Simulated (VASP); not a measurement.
# Li2CrCl4 (C2/m) in VASP: electric field gradients with PBEsol+U

Aim: the electric field gradients of Li2CrCl4 with PBEsol+U.

Program: VASP 6.6.1. These are calculated values, not measurements. Logs are shortened: lines on timing, memory, paths and dates and some standing lists are left out, and cuts for length are marked.

### 1 The cell of the first run

The structure is monoclinic, space group C2/m (No. 12). Conventional cell: a = 7.487 Å, b = 10.154 Å, c = 3.798 Å, α = 90.00°, β = 95.47°, γ = 90.00°. Within 3.2 Å of Cr (site symmetry 2/m) lie 6 Cl at 2.40 to 2.81 Å. Within 3.2 Å of Cl (site symmetry 2) lie 1 Cr at 2.41 Å and 4 Li at 2.54 to 2.79 Å. Cl (site symmetry m) has 2 Cr at 2.40 to 2.81 Å and 2 Li at 2.54 Å within 3.2 Å. Within 3.4 Å of Li (site symmetry -1) lie 6 Cl at 2.54 to 2.79 Å.

### 2 Electric field gradients, PBEsol+U, collinear spin, ferromagnetic start

INCAR

```
ALGO = Normal ; EDIFF = 1E-8
ENCUT = 520 ; GGA = PS
ISIF = 2 ; ISMEAR = -1
ISPIN = 2 ; KPAR = 4
LASPH = True ; LCHARG = False
LDAU = True ; LDAUJ = 0 0 0
LDAUL = 2 -1 -1 ; LDAUPRINT = 1
LDAUTYPE = 2 ; LDAUU = 3.7 0 0
LEFG = True ; LMAXMIX = 4
LORBIT = 11 ; LREAL = False
LWAVE = False ; MAGMOM = 4 4 0 0 0 0 0 0 0 0 0 0 0 0
NBANDS = 63 ; NELM = 150
PREC = Accurate ; SIGMA = 0.02
```

KPOINTS

```
k-points
0
Gamma
  3 4 4
```

POSCAR

```
Li2CrCl4
1.0
   -0.7246780000      0.0000000000      7.5608860000
    3.7435670000     -5.0772060000      0.0000000000
    3.7435670000      5.0772060000      0.0000000000
Cr Cl Li
2 8 4
Direct
    0.0000000000      0.0000000000      0.0000000000
    0.5000000000      0.0000000000      0.0000000000
    0.0000000000      0.7623155766      0.2376844234
    0.5000000000      0.7623155766      0.2376844234
    0.2651647746      0.7619411712      0.7619411712
    0.7651647746      0.7619411712      0.7619411712
    0.0000000000      0.2376844234      0.7623155766
    0.5000000000      0.2376844234      0.7623155766
    0.2348352254      0.2380588288      0.2380588288
    0.7348352254      0.2380588288      0.2380588288
    0.2500000000      0.5000000000      0.0000000000
    0.7500000000      0.5000000000      0.0000000000
    0.2500000000      0.0000000000      0.5000000000
    0.7500000000      0.0000000000      0.5000000000
```

Potentials or basis: VASP PAW PBE potentials, release 64 (Cr_pv, Cl, Li_sv).

On the command line:

```console
$ cat potpaw_PBE.64/Cr_pv/POTCAR potpaw_PBE.64/Cl/POTCAR potpaw_PBE.64/Li_sv/POTCAR > POTCAR
$ mpirun -np 4 vasp_std > vasp.out
```

OUTCAR:

```text
EDIFF = 1E-8
   ENCUT = 520
   GGA = PS
   ISIF = 2
   ISMEAR = -1
   ISPIN = 2
   LASPH = True
   LORBIT = 11
   LREAL = False
   NELM = 150
   PREC = Accurate

 ion  position               nearest neighbor table
   1  0.000  0.000  0.000-   6 2.40   9 2.40   7 2.41   3 2.41   5 2.81  10 2.81
   2  0.500  0.000  0.000-   5 2.40  10 2.40   8 2.41   4 2.41   9 2.81   6 2.81
   3  0.000  0.762  0.238-   1 2.41  12 2.54  13 2.54
   4  0.500  0.762  0.238-   2 2.41  11 2.54  14 2.54
   5  0.265  0.762  0.762-   2 2.40  11 2.54  13 2.54   1 2.81
   6  0.765  0.762  0.762-   1 2.40  12 2.54  14 2.54   2 2.81
   7  0.000  0.238  0.762-   1 2.41  11 2.54  14 2.54
   8  0.500  0.238  0.762-   2 2.41  12 2.54  13 2.54
   9  0.235  0.238  0.238-   1 2.40  11 2.54  13 2.54   2 2.81
  10  0.735  0.238  0.238-   2 2.40  12 2.54  14 2.54   1 2.81
  11  0.250  0.500  0.000-   4 2.54   7 2.54   5 2.54   9 2.54
  12  0.750  0.500  0.000-   3 2.54   8 2.54   6 2.54  10 2.54
  13  0.250  0.000  0.500-   3 2.54   8 2.54   5 2.54   9 2.54
  14  0.750  0.000  0.500-   4 2.54   7 2.54   6 2.54  10 2.54
[... 9 lines left out ...]
 A1 = (   3.7435670000,  -5.0772060000,   0.0000000000)
 A2 = (   3.7435670000,   5.0772060000,   0.0000000000)
 A3 = (  -0.7246780000,   0.0000000000,   7.5608860000)

Analysis of symmetry for initial positions (statically):
=====================================================================
 Subroutine PRICEL returns following result:

  LATTYP: Found a base centered monoclinic cell.
 ALAT       =     7.4871340000
 B/A-ratio  =     1.3562481986
 C/A-ratio  =     0.5072391667
 COS(beta)  =    -0.0954084181
[... 12 lines left out ...]
 Subroutine GETGRP returns: Found  4 space group operations
 (whereof  4 operations were pure point group operations)
 out of a pool of  4 trial point group operations.

The static configuration has the point symmetry C_2h.

Analysis of symmetry for dynamics (positions and initial velocities):
=====================================================================
 Subroutine PRICEL returns following result:

  LATTYP: Found a base centered monoclinic cell.
 ALAT       =     7.4871340000
 B/A-ratio  =     1.3562481986
 C/A-ratio  =     0.5072391667
 COS(beta)  =    -0.0954084181
[... 12 lines left out ...]
 Subroutine GETGRP returns: Found  4 space group operations
 (whereof  4 operations were pure point group operations)
 out of a pool of  4 trial point group operations.

The dynamic configuration has the point symmetry C_2h.

Analysis of structural, dynamic, and magnetic symmetry:
=====================================================================
 Subroutine PRICEL returns following result:

  LATTYP: Found a base centered monoclinic cell.
 ALAT       =     7.4871340000
[... 2373 lines left out ...]
   1     -15.000    26.608   -11.608    -0.000    37.616    -0.000
   2     -15.000    26.608   -11.608    -0.000    37.616     0.000
   3     -18.138    31.774   -13.636     0.000     2.312     0.000
   4     -18.138    31.774   -13.636     0.000     2.312     0.000
   5      -7.503    -7.086    14.589     0.000    35.071    -0.000
   6      -7.503    -7.086    14.589    -0.000    35.071    -0.000
   7     -18.138    31.774   -13.636     0.000     2.312     0.000
   8     -18.138    31.774   -13.636     0.000     2.312    -0.000
   9      -7.503    -7.086    14.589    -0.000    35.071    -0.000
  10      -7.503    -7.086    14.589    -0.000    35.071    -0.000
  11       0.207    -0.308     0.101    -0.044    -0.295     0.027
  12       0.207    -0.308     0.101    -0.044    -0.295     0.027
  13       0.207    -0.308     0.101     0.044    -0.295    -0.027
  14       0.207    -0.308     0.101     0.044    -0.295    -0.027
---------------------------------------------------------------------

 Electric field gradients after diagonalization (V/A^2)
 (convention: |V_zz| > |V_xx| > |V_yy|)
----------------------------------------------------------------------
 ion       V_xx      V_yy      V_zz     asymmetry (V_yy - V_xx)/ V_zz
----------------------------------------------------------------------
   1      26.608    24.350   -50.959       0.044
   2      26.608    24.350   -50.959       0.044
   3     -19.114   -12.660    31.774       0.203
   4     -19.114   -12.660    31.774       0.203
   5     -33.227    -7.086    40.312       0.648
   6     -33.227    -7.086    40.312       0.648
   7     -19.114   -12.660    31.774       0.203
   8     -19.114   -12.660    31.774       0.203
   9     -33.227    -7.086    40.312       0.648
  10     -33.227    -7.086    40.312       0.648
  11      -0.312    -0.145     0.457       0.364
  12      -0.312    -0.145     0.457       0.364
  13      -0.312    -0.145     0.457       0.364
  14      -0.312    -0.145     0.457       0.364
----------------------------------------------------------------------

           NMR quadrupolar parameters

 Cq : quadrupolar parameter    Cq=e*Q*V_zz/h
 eta: asymmetry parameters     (V_yy - V_xx)/ V_zz
 Q  : nuclear electric quadrupole moment in mb (millibarn)
----------------------------------------------------------------------
 ion       Cq(MHz)       eta       Q (mb)
----------------------------------------------------------------------
   1      -0.123       0.044       1.000
   2      -0.123       0.044       1.000
   3       0.077       0.203       1.000
   4       0.077       0.203       1.000
   5       0.097       0.648       1.000
   6       0.097       0.648       1.000
   7       0.077       0.203       1.000
   8       0.077       0.203       1.000
   9       0.097       0.648       1.000
  10       0.097       0.648       1.000
  11       0.001       0.364       1.000
  12       0.001       0.364       1.000
  13       0.001       0.364       1.000
  14       0.001       0.364       1.000
----------------------------------------------------------------------

 total charge

# of ion       s       p       d       tot
------------------------------------------
    1        0.219   6.176   4.104  10.498
    2        0.219   6.176   4.104  10.498
    3        1.582   3.542   0.000   5.124
    4        1.582   3.542   0.000   5.124
    5        1.584   3.536   0.000   5.120
    6        1.584   3.536   0.000   5.120
    7        1.582   3.542   0.000   5.124
    8        1.582   3.542   0.000   5.124
    9        1.584   3.536   0.000   5.120
   10        1.584   3.536   0.000   5.120
   11        2.005   0.033   0.000   2.037
   12        2.005   0.033   0.000   2.037
   13        2.005   0.033   0.000   2.037
   14        2.005   0.033   0.000   2.037
--------------------------------------------------
tot         21.120  40.795   8.207  70.121

 magnetization (x)

# of ion       s       p       d       tot
------------------------------------------
    1        0.052   0.025   3.688   3.766
    2        0.052   0.025   3.688   3.766
    3       -0.001  -0.017   0.000  -0.018
    4       -0.001  -0.017   0.000  -0.018
    5        0.002  -0.005   0.000  -0.003
    6        0.002  -0.005   0.000  -0.003
    7       -0.001  -0.017   0.000  -0.018
    8       -0.001  -0.017   0.000  -0.018
    9        0.002  -0.005   0.000  -0.003
   10        0.002  -0.005   0.000  -0.003
   11        0.000   0.000   0.000   0.001
   12        0.000   0.000   0.000   0.001
   13        0.000   0.000   0.000   0.001
   14        0.000   0.000   0.000   0.001
--------------------------------------------------
tot          0.109  -0.036   7.376   7.449
```

OSZICAR:

```text
N       E                     dE             d eps       ncg     rms          rms(c)
DAV:   1     0.894147609913E+03    0.89415E+03   -0.42299E+04  4580   0.141E+03
DAV:   2     0.445748837017E+02   -0.84957E+03   -0.80527E+03  4991   0.360E+02
DAV:   3    -0.527725079988E+02   -0.97347E+02   -0.96572E+02  5640   0.120E+02
[... 13 lines left out ...]
DAV:  17    -0.612634642291E+02   -0.23660E-05   -0.18950E-06  5073   0.466E-03    0.251E-03
DAV:  18    -0.612634646657E+02   -0.43661E-06   -0.54289E-07  5120   0.249E-03    0.131E-03
DAV:  19    -0.612634647322E+02   -0.66510E-07   -0.10974E-07  5035   0.115E-03    0.802E-04
DAV:  20    -0.612634647577E+02   -0.25426E-07   -0.27826E-08  4480   0.615E-04    0.460E-04
DAV:  21    -0.612634647711E+02   -0.13401E-07   -0.66717E-09  3530   0.336E-04    0.238E-04
DAV:  22    -0.612634647748E+02   -0.37180E-08   -0.25171E-09  2883   0.226E-04
   1 F= -.61263465E+02 E0= -.61263465E+02  d E =-.250148E-13  mag=     8.0000
```

Run time: 7.4 min. Hardware: 4 MPI ranks of Intel Xeon Platinum 8375C at 2.90GHz (Ice Lake), shared host; peak memory 0.73 GiB.

Results:

| Item | Value |
| --- | --- |
| Free energy | -61.2635 eV |
| Largest force | 0.079 eV/Å |
| Band gap on the k mesh | 2.16 eV |
| Net moment | 8.00 μB per cell |
| Site moments | Cr +3.77; Cl -0.02, -0.00 (each value once); Li +0.00 μB |
| Largest electric field gradient by atom | Cr -51.0; Cl +31.8, +40.3 (each value once); Li +0.5 V/Å² |
| Valence electrons inside the program's atomic spheres | Cr 10.50; Cl 5.12; Li 2.04 |

Forces in eV/Å, atoms in the order of the input:
```
Cr   0.000  0.000  0.000
Cr   0.000  0.000  0.000
Cl   0.000  0.058  0.000
Cl   0.000  0.058  0.000
Cl  -0.015  0.000 -0.077
Cl  -0.015  0.000 -0.077
Cl   0.000 -0.058  0.000
Cl   0.000 -0.058  0.000
Cl   0.015  0.000  0.077
Cl   0.015  0.000  0.077
Li   0.000  0.000  0.000
Li   0.000  0.000  0.000
Li   0.000  0.000  0.000
Li   0.000  0.000  0.000
```

Levels at points of the mesh, in eV from the valence-band top:
Spin up:
| k point | band 46 | band 47 | band 48 | band 49 | band 50 | band 51 | band 52 | band 53 | band 54 | band 55 |
| --- | --- | --- | --- | --- | --- | --- | --- | --- | --- | --- |
| (0.00, 0.00, 0.00) | -1.32 | -1.23 | -1.15 | -0.11 | -0.06 | 2.23 | 2.54 | 3.77 | 4.62 | 4.99 |
| (0.00, 0.50, 0.00) | -1.33 | -1.28 | -1.14 | -0.16 | -0.09 | 2.38 | 2.42 | 4.99 | 5.02 | 5.89 |
| (0.00, 0.50, 0.50) | -1.33 | -1.22 | -1.03 | -0.20 | 0.00 | 2.16 | 2.57 | 4.69 | 5.20 | 5.23 |
Spin down:
| k point | band 38 | band 39 | band 40 | band 41 | band 42 | band 43 | band 44 | band 45 | band 46 | band 47 |
| --- | --- | --- | --- | --- | --- | --- | --- | --- | --- | --- |
| (0.00, 0.00, 0.00) | -2.37 | -2.12 | -2.11 | -2.11 | -1.87 | 3.77 | 4.02 | 4.39 | 4.42 | 4.44 |
| (0.00, 0.50, 0.00) | -2.53 | -2.50 | -2.32 | -2.17 | -2.07 | 4.02 | 4.15 | 4.33 | 4.36 | 4.66 |
| (0.00, 0.50, 0.50) | -2.49 | -2.43 | -2.36 | -2.13 | -2.11 | 3.88 | 4.04 | 4.07 | 4.29 | 4.61 |

Electric field gradients, principal values (V/Å²):
```csv
atom,least,middle,greatest (by size)
1 Cr,24.350,26.608,-50.959
2 Cr,24.350,26.608,-50.959
3 Cl,-12.660,-19.114,31.774
4 Cl,-12.660,-19.114,31.774
5 Cl,-7.086,-33.227,40.312
6 Cl,-7.086,-33.227,40.312
7 Cl,-12.660,-19.114,31.774
8 Cl,-12.660,-19.114,31.774
9 Cl,-7.086,-33.227,40.312
10 Cl,-7.086,-33.227,40.312
11 Li,-0.145,-0.312,0.457
12 Li,-0.145,-0.312,0.457
13 Li,-0.145,-0.312,0.457
14 Li,-0.145,-0.312,0.457
```

Eigenvalues of the final occupation matrices:
| site | spin | trace | eigenvalues |
| --- | --- | --- | --- |
| site 1 d | 1 | 3.91 | 0.22 0.92 0.92 0.92 0.94 |
| site 1 d | 2 | 0.21 | 0.01 0.01 0.02 0.05 0.12 |
| site 2 d | 1 | 3.91 | 0.22 0.92 0.92 0.92 0.94 |
| site 2 d | 2 | 0.21 | 0.01 0.01 0.02 0.05 0.12 |

Caveat: without QUAD_EFG the Cq values of the log hold for a quadrupole moment of 1 mb, not for the nuclei; the PAW data sets were made with another functional, which shifts forces and pressure a little; an odd mesh through Γ misses points on the zone boundary, where band edges can lie; only a ferromagnetic start was run, and an antiferromagnetic order may lie lower in energy.
